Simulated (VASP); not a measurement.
# CaZn5 (P6mm) in VASP: single point with PBEsol

Aim: the single point of CaZn5 with PBEsol.

Program: VASP 6.6.1. These are calculated values, not measurements. Logs are shortened: lines on timing, memory, paths and dates and some standing lists are left out, and cuts for length are marked.

## Step 1: The cell of the first run

The structure is hexagonal, space group P6mm (No. 183). The conventional cell has a = 5.404 Å, b = 5.404 Å, c = 4.649 Å, α = 90.00°, β = 90.00°, γ = 120.00°. Within 4.1 Å of Ca (site symmetry 6mm) lie 18 Zn at 3.12 to 3.66 Å. Zn (site symmetry 2mm) has 8 Zn at 2.69 to 2.91 Å and 4 Ca at 3.47 to 3.66 Å within 3.7 Å. Within 3.6 Å of Zn (site symmetry 3m) lie 9 Zn at 2.69 to 3.12 Å and 3 Ca at 3.12 Å.

## Step 2: Single point, PBEsol (strained and its atoms moved)

INCAR reads:

```
SYSTEM = CaZn5
ALGO = Fast
EDIFF = 1E-7
ENCUT = 520
GGA = PS
ISIF = 2
ISMEAR = 0
LASPH = .TRUE.
LCHARG = .FALSE.
LREAL = .FALSE.
LWAVE = .FALSE.
NBANDS = 44
NELM = 60
PREC = Accurate
SIGMA = 0.1
```

KPOINTS reads:

```
k-points
0
G
  9 9 8
  0 0 0
```

POSCAR reads:

```
CaZn5
1.0
    5.4041350030      0.0000000000      0.0000000000
   -2.7020675015      4.6801181980      0.0000000000
    0.0000000000      0.0000000000      4.6487124040
Ca Zn
1 5
Direct
    0.0000000000      0.0000000000      0.0160503510
    0.5000000000      0.0000000000      0.4857228976
    0.5000000000      0.5000000000      0.4857228976
    0.0000000000      0.5000000000      0.4857228976
    0.3333333333      0.6666666667      0.0133904782
    0.6666666667      0.3333333333      0.0133904782
```

Potentials or basis: VASP PAW PBE potentials, release 64 (Ca_sv, Zn).

On the command line:

```sh
$ cat potpaw_PBE.64/Ca_sv/POTCAR potpaw_PBE.64/Zn/POTCAR > POTCAR
$ mpirun -np 1 vasp_std > vasp.out
```

OUTCAR:

```text
SYSTEM = CaZn5
   EDIFF = 1E-7
   ENCUT = 520
   GGA = PS
   ISIF = 2
   ISMEAR = 0
   LASPH = .TRUE.
   LREAL = .FALSE.
   NELM = 60
   PREC = Accurate

 ion  position               nearest neighbor table
   1  0.000  0.000  0.016-
   2  0.500  0.000  0.486-   5 2.69   6 2.69   3 2.70   4 2.70   3 2.70   4 2.70   5 2.91   6 2.91

   3  0.500  0.500  0.486-   5 2.69   6 2.69   2 2.70   2 2.70   4 2.70   4 2.70   5 2.91   6 2.91

   4  0.000  0.500  0.486-   5 2.69   6 2.69   2 2.70   2 2.70   3 2.70   3 2.70   5 2.91   6 2.91

   5  0.333  0.667  0.013-   2 2.69   4 2.69   3 2.69   2 2.91   4 2.91   3 2.91
   6  0.667  0.333  0.013-   2 2.69   4 2.69   3 2.69   2 2.91   4 2.91   3 2.91

  LATTYP: Found a hexagonal cell.
 ALAT       =     5.4041350030
 C/A-ratio  =     0.8602139660

  Lattice vectors:

 A1 = (   5.4041350030,   0.0000000000,   0.0000000000)
 A2 = (  -2.7020675015,   4.6801181980,   0.0000000000)
 A3 = (   0.0000000000,   0.0000000000,   4.6487124040)

Analysis of symmetry for initial positions (statically):
=====================================================================
 Subroutine PRICEL returns:
 Original cell was already a primitive cell.

 Routine SETGRP: Setting up the symmetry group for a
 hexagonal supercell.

 Subroutine GETGRP returns: Found 12 space group operations
 (whereof 12 operations were pure point group operations)
 out of a pool of 24 trial point group operations.

The static configuration has the point symmetry C_6v.

Analysis of symmetry for dynamics (positions and initial velocities):
=====================================================================
 Subroutine PRICEL returns:
 Original cell was already a primitive cell.

 Routine SETGRP: Setting up the symmetry group for a
 hexagonal supercell.

 Subroutine GETGRP returns: Found 12 space group operations
 (whereof 12 operations were pure point group operations)
 out of a pool of 24 trial point group operations.

The dynamic configuration has the point symmetry C_6v.

 Subroutine INISYM returns: Found 12 space group operations
 (whereof 12 operations are pure point group operations),
 and found     1 'primitive' translations

----------------------------------------------------------------------------------------

                                     Primitive cell

  volume of cell :     117.5752

  direct lattice vectors                    reciprocal lattice vectors
     5.404135003  0.000000000  0.000000000     0.185043490  0.106834909  0.000000000
    -2.702067502  4.680118198  0.000000000     0.000000000  0.213669817  0.000000000
     0.000000000  0.000000000  4.648712404     0.000000000  0.000000000  0.215113329

  length of vectors
     5.404135003  5.404135003  4.648712404     0.213669817  0.213669817  0.215113329

  position of ions in fractional coordinates (direct lattice)
     0.000000000  0.000000000  0.016050351
     0.500000000  0.000000000  0.485722898
     0.500000000  0.500000000  0.485722898
     0.000000000  0.500000000  0.485722898
     0.333333333  0.666666667  0.013390478
     0.666666667  0.333333333  0.013390478

  ion indices of the primitive-cell ions
   primitive index   ion index
                 1           1
                 2           2
                 3           3
                 4           4
                 5           5
                 6           6

----------------------------------------------------------------------------------------

 KPOINTS: k-points

Automatic generation of k-mesh.
 Grid dimensions read from file:
 generate k-points for:    9    9    8

 Generating k-lattice:

  Cartesian coordinates                     Fractional coordinates (reciprocal lattice)
     0.020560388  0.011870545  0.000000000     0.111111111  0.000000000  0.000000000
     0.000000000  0.023741091  0.000000000     0.000000000  0.111111111  0.000000000
     0.000000000  0.000000000  0.026889166     0.000000000  0.000000000  0.125000000

  Length of vectors
     0.023741091  0.023741091  0.026889166

  Shift w.r.t. Gamma in fractional coordinates (k-lattice)
     0.000000000  0.000000000  0.000000000

 Subroutine IBZKPT returns following result:
 ===========================================

 Found     60 irreducible k-points:

 Following reciprocal coordinates:
            Coordinates               Weight
  0.000000  0.000000  0.000000      1.000000
  0.111111 -0.000000  0.000000      6.000000
  0.222222 -0.000000  0.000000      6.000000
  0.333333 -0.000000  0.000000      6.000000
  0.444444 -0.000000  0.000000      6.000000
  0.111111  0.111111  0.000000      6.000000
[... 16 lines left out ...]
  0.333333  0.222222  0.125000     24.000000
  0.333333  0.333333  0.125000      4.000000
 [... further k-points ...]
   k-points           NKPTS =     60   k-points in BZ     NKDIM =     60   number of bands    NBANDS=     44
   number of dos      NEDOS =    301   number of ions     NIONS =      6
   total plane-waves  NPLWV =  57600
   dimension x,y,z NGX =    40 NGY =   40 NGZ =   36
   dimension x,y,z NGXF=    80 NGYF=   80 NGZF=   72
   ions per type =               1   5
   NGX,Y,Z   is equivalent  to a cutoff of  12.31, 12.31, 12.87 a.u.
   NGXF,Y,Z  is equivalent  to a cutoff of  24.61, 24.61, 25.75 a.u.
 SYSTEM =  CaZn5
   PREC   = accura    normal or accurate (medium, high low for compatibility)
   ISTART =      0    job   : 0-new  1-cont  2-samecut
   ICHARG =      2    charge: 1-file 2-atom 10-const
   ISPIN  =      1    spin polarized calculation?
   LNONCOLLINEAR =      F non collinear calculations
   LSORBIT =      F    spin-orbit coupling
   LASPH  =      T    aspherical Exc in radial PAW
   ENCUT  =  520.0 eV  38.22 Ry    6.18 a.u.  10.05 10.05  8.64*2*pi/ulx,y,z
   NELM   =     60;   NELMIN=  2; NELMDL= -5     # of ELM steps
   EDIFF  = 0.1E-06   stopping-criterion for ELM
   LREAL  =      F    real-space projection
   EDIFFG = 0.1E-05   stopping-criterion for IOM
   NSW    =      0    number of steps for IOM
   IBRION =     -1    ionic relax: 0-MD 1-quasi-New 2-CG
   NFREE  =      0    steps in history (QN), initial steepest desc. (CG)
   ISIF   =      2    stress and relaxation
   ISYM   =      2    0-nonsym 1-usesym 2-fastsym
   POTIM  = 0.5000    time-step for ionic-motion
   TEBEG  =    0.0;   TEEND  =   0.0 temperature during run
   PSTRESS=    0.0 pullay stress
   NELECT =      70.0000    total number of electrons
   NUPDOWN=      -1.0000    fix difference up-down
   EMIN   =  10.00;   EMAX   =-10.00  energy-range for DOS
   EFERMI =   0.00;   METHOD = LEGACY
   ISMEAR =     0;   SIGMA  =   0.10  broadening in eV -4-tet -1-fermi 0-gaus
   EFERMI_NEDOS =   21; number of points for ismear=-14 and -15
   IALGO  =     68    algorithm
   IMIX   =      4    mixing-type and parameters
     AMIX     =   0.40;   BMIX     =  1.00
     AMIX_MAG =   1.60;   BMIX_MAG =  1.00
  volume/ion in A,a.u.               =      19.60       132.24
  Fermi-wavevector in a.u.,A,eV,Ry     =   1.377217  2.602562 25.806522  1.896726
  Thomas-Fermi vector in A             =   2.502390
   LORBIT       =      0    0 simple, 1 ext, 2 COOP (PROOUT), +10 PAW based schemes
   GGA     = PS    functional components
   LHFCALC =     F    Hartree Fock is set to
   AEXX    =    0.0000 exact exchange contribution
   IVDW    =     0    specifies the selected vdW correction
   LEPSILON=     F    determine dielectric tensor
   LRPA    =     F    only Hartree local field effects (RPA)
 non-spin polarized calculation
 RMM-DIIS sequential band-by-band and
 Gauss-broadening in eV      SIGMA  =   0.10
  energy-cutoff  :      520.00
  volume of cell :      117.58
 maximum number of plane-waves:      3204
   NGX = 21   NGY = 21   NGZ = 17

 number of electron      69.9999983 magnetization

 Free energy of the ion-electron system (eV)
  ---------------------------------------------------
  ext. energy  EPLUGINS =         0.00000000
  ---------------------------------------------------
  free energy    TOTEN  =       -10.78264859 eV

  energy without entropy =      -10.76606881  energy(sigma->0) =      -10.77435870

 E-fermi :   2.2029     XC(G=0): -10.4131

 val. band max:        2.1787634362   @ k =   0.2222   0.1111   0.3750
 cond. band min:       2.2043965133   @ k =   0.1111  -0.0000   0.3750
 fundamental gap:      0.0256330771
 Fermi energy:         2.2029143927

 k-point     1 :       0.0000    0.0000    0.0000
  band No.  band energies     occupation
      1     -38.8675      2.00000
      2     -19.9758      2.00000
      3     -19.9758      2.00000
      4     -19.9467      2.00000
      5      -6.7526      2.00000
      6      -5.6007      2.00000
[... 36 lines left out ...]
     43       6.3738      0.00000
     44       7.5357      0.00000

 k-point     2 :       0.1111   -0.0000    0.0000
  band No.  band energies     occupation
      1     -38.8675      2.00000
      2     -19.9765      2.00000
      3     -19.9759      2.00000
      4     -19.9467      2.00000
      5      -6.6845      2.00000
      6      -5.5737      2.00000
[... 36 lines left out ...]
     43       6.3634      0.00000
     44       7.1499      0.00000

 k-point     3 :       0.2222   -0.0000    0.0000
  band No.  band energies     occupation
      1     -38.8675      2.00000
      2     -19.9783      2.00000
      3     -19.9762      2.00000
      4     -19.9466      2.00000
      5      -6.4944      2.00000
      6      -5.5023      2.00000
[... 36 lines left out ...]
     43       6.3790      0.00000
     44       7.4381      0.00000

 k-point     4 :       0.3333   -0.0000    0.0000
  band No.  band energies     occupation
      1     -38.8674      2.00000
      2     -19.9802      2.00000
      3     -19.9766      2.00000
      4     -19.9466      2.00000
      5      -6.2334      2.00000
      6      -5.4281      2.00000
[... 882 lines left out ...]
     43       6.3913      0.00000
     44       7.3624      0.00000

 k-point    23 :       0.3333    0.2222    0.1250
  band No.  band energies     occupation
      1     -38.8674      2.00000
      2     -19.9804      2.00000
      3     -19.9781      2.00000
      4     -19.9483      2.00000
      5      -5.8343      2.00000
      6      -5.5561      2.00000
[... 36 lines left out ...]
     43       6.6202      0.00000
     44       6.8283      0.00000

 k-point    24 :       0.3333    0.3333    0.1250
  band No.  band energies     occupation
      1     -38.8673      2.00000
      2     -19.9795      2.00000
      3     -19.9795      2.00000
      4     -19.9482      2.00000
      5      -5.6654      2.00000
      6      -5.6654      2.00000
[... 36 lines left out ...]
     43       6.4365      0.00000
     44       6.9293      0.00000

 [... further k-points ...]

------------------------ aborting loop because EDIFF is reached ----------------------------------------

  FORCE on cell =-STRESS in cart. coord.  units (eV):
  Direction    XX          YY          ZZ          XY          YZ          ZX
  --------------------------------------------------------------------------------------
  -------------------------------------------------------------------------------------
  Total       -3.8379962     -3.8379962     -7.6923969     -0.0000000      0.0000000      0.0000000
  in kB      -52.2997277    -52.2997277   -104.8229979     -0.0000000      0.0000000      0.0000000
  external PRESSURE =     -69.8074845 kB  Pullay stress =       0.0000000 kB

 VOLUME and BASIS-vectors are now :
 -----------------------------------------------------------------------------
  energy-cutoff  :      520.00
  volume of cell :      117.58
      direct lattice vectors                 reciprocal lattice vectors
     5.404135003  0.000000000  0.000000000     0.185043490  0.106834909  0.000000000
    -2.702067502  4.680118198  0.000000000     0.000000000  0.213669817  0.000000000
     0.000000000  0.000000000  4.648712404     0.000000000  0.000000000  0.215113329

 POSITION                                       TOTAL-FORCE (eV/Angst)
 -----------------------------------------------------------------------------------
      0.00000      0.00000      0.07461        -0.000000      0.000000     -0.164665
      2.70207      0.00000      2.25799        -0.000000      0.000000      0.304957
      1.35103      2.34006      2.25799        -0.000000     -0.000000      0.304957
     -1.35103      2.34006      2.25799        -0.000000     -0.000000      0.304957
     -0.00000      3.12008      0.06225        -0.000000      0.000000     -0.375103
      2.70207      1.56004      0.06225         0.000000      0.000000     -0.375103
 -----------------------------------------------------------------------------------
    total drift:                                0.000000      0.000000     -0.001632

  FREE ENERGIE OF THE ION-ELECTRON SYSTEM (eV)
  ---------------------------------------------------
  free  energy   TOTEN  =       -10.7826485912 eV

  energy  without entropy=      -10.7660688105  energy(sigma->0) =      -10.77435870
```

Run time: 4.8 min. Hardware: 1 thread of Intel Xeon 6975P-C (Granite Rapids), shared host; peak memory 0.4 GiB.

What came out:

```
Free energy            : -10.7826 eV
Pressure               : -7.0 GPa
Largest force          : 0.375 eV/Å
Band gap on the k mesh : zero (bands 35 and 36 overlap by 1.38 eV)
```

Forces in eV/Å, atoms in the order of the input:
```
Ca   0.000  0.000 -0.165
Zn   0.000  0.000  0.305
Zn   0.000  0.000  0.305
Zn   0.000  0.000  0.305
Zn   0.000  0.000 -0.375
Zn   0.000  0.000 -0.375
```

Caveat: the cell differs from its parent crystal (strained and its atoms moved); the stress differs along the axes, from -10 to -5 GPa; the PAW data sets were made with another functional, which shifts forces and pressure a little.

The gap in the log of VASP goes by the Fermi energy; the results here count the filled bands.